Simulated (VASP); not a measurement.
**KTmH4: relaxation of cell and atoms with PBE**

KTmH4:

```
CELL_PARAMETERS angstrom
3.63595 0.00000 0.00000
-1.81797 3.14882 0.00000
0.00000 0.00000 9.31290
ATOMIC_POSITIONS crystal
K 0.00000 0.00000 0.00000
Tm 0.00000 0.00000 0.50000
H 0.66667 0.33333 0.71800
H 0.66667 0.33333 0.20175
H 0.33333 0.66667 0.79825
H 0.33333 0.66667 0.28200
```

The cell was built from a structure type or drawn by symmetry, and may not be a known phase.

| Quantity | Value |
| --- | --- |
| Program | VASP 6.6.1 |
| Task | relaxation of cell and atoms |
| Functional | PBE |
| Potentials or basis | VASP PAW PBE potentials, release 64 (K_sv, Tm_3, H), 4f in core |
| Cutoff | 500 eV |
| k mesh | 6 × 6 × 2 |
| Occupations | gaussian, width 0.1 eV |
| Spin | no spin polarisation |
| Dipole correction | no |
| Mended | yes |
| Further INCAR settings | ALGO = Normal; EDIFF = 1e-07; IBRION = 2; EDIFFG = -0.04; NSW = 90; ISIF = 3 |

```json
{
 "Relaxed volume": "12.92 Å³/atom",
 "Relaxed cell": "a = 3.536 Å, b = 3.536 Å, c = 7.161 Å, α = 90.00°, β = 90.00°, γ = 120.00°",
 "Space group after relaxing (to 0.1 Å)": "P-3m1 (No. 164)",
 "Energy gained by relaxing": "836.3 meV/atom",
 "Ionic steps": "18",
 "Pressure after relaxing": "-0.1 GPa",
 "Largest force after relaxing": "0.034 eV/Å",
 "Band gap on the k mesh": "0.42 eV (least direct gap 1.34 eV)"
}
```

Forces in eV/Å, atoms in the order of the input:
```
K    0.000  0.000  0.000
Tm   0.000  0.000  0.000
H    0.000  0.000 -0.034
H    0.000  0.000  0.015
H    0.000  0.000 -0.015
H    0.000  0.000  0.034
```

Stress tensor (GPa, compression positive):
```
-0.31  0.00  0.00
 0.00 -0.31  0.00
 0.00  0.00  0.19
```

The path:
| step | energy change (eV) | largest force (eV/Å) | pressure (GPa) | volume (Å³) |
| --- | --- | --- | --- | --- |
| 1 | 0.0000 | 1.4237 | -7.96 | 106.62 |
| 2 | -1.2784 | 1.6752 | -7.29 | 93.39 |
| 3 | -3.3745 | 1.3622 | 10.27 | 58.28 |
| 4 | -3.4291 | 1.4660 | 3.26 | 64.48 |
| 5 | -3.4514 | 1.3498 | 5.82 | 61.87 |
| 6 | -3.9845 | 0.9116 | 4.86 | 62.58 |
| 7 | -4.0716 | 0.4211 | 4.29 | 63.08 |
| 8 | -4.5817 | 0.2393 | 1.19 | 68.40 |
| 9 | -4.8004 | 0.4768 | -1.00 | 74.93 |
| 10 | -4.8016 | 0.5403 | -1.28 | 76.11 |
| 11 | -4.9447 | 0.3287 | 2.14 | 73.51 |
| 12 | -4.9474 | 0.3521 | 1.72 | 73.81 |
| 13 | -4.9891 | 0.2148 | 0.09 | 76.59 |
| 14 | -4.9947 | 0.1655 | -0.65 | 78.02 |
| 15 | -5.0107 | 0.1076 | -0.23 | 77.47 |
| 16 | -5.0169 | 0.0409 | 0.30 | 76.84 |
| 17 | -5.0170 | 0.0433 | 0.28 | 76.87 |
| 18 | -5.0177 | 0.0343 | -0.14 | 77.54 |

Final structure:
```
CELL_PARAMETERS angstrom
3.53613 0.00000 0.00000
-1.76806 3.06237 0.00000
0.00000 0.00000 7.16083
ATOMIC_POSITIONS crystal
K 0.00000 0.00000 0.00000
Tm 0.00000 0.00000 0.50000
H 0.66667 0.33333 0.58433
H 0.66667 0.33333 0.25164
H 0.33333 0.66667 0.74836
H 0.33333 0.66667 0.41567
```

Levels at points of the mesh, in eV from the valence-band top:
| k point | band 9 | band 10 | band 11 | band 12 | band 13 | band 14 |
| --- | --- | --- | --- | --- | --- | --- |
| (0.00, 0.00, 0.00) | -4.39 | -3.41 | 0.00 | 1.34 | 1.69 | 1.69 |
| (0.50, 0.00, 0.00) | -4.28 | -4.10 | -1.57 | 0.42 | 2.04 | 2.79 |
| (0.00, 0.00, 0.50) | -5.13 | -2.39 | -0.45 | 1.70 | 1.70 | 1.89 |
| (0.50, 0.00, 0.50) | -4.42 | -3.80 | -2.04 | 1.33 | 2.09 | 2.96 |

It took 3.3 min on 1 thread of Intel(R) Xeon(R) 6975P-C (Granite Rapids), on a shared host, peak memory 0.24 GiB.

Caveat: the electronic state changed during the relaxation; the volume moved by over 15 % at a fixed basis, so the end points are rough; spin-orbit coupling is left out, which moves the levels of the heavy elements; the 4f electrons are frozen in the core, so they carry no moment and show no levels. Spin polarisation is off, so any magnetic state and its effect on volume and gap are missing.
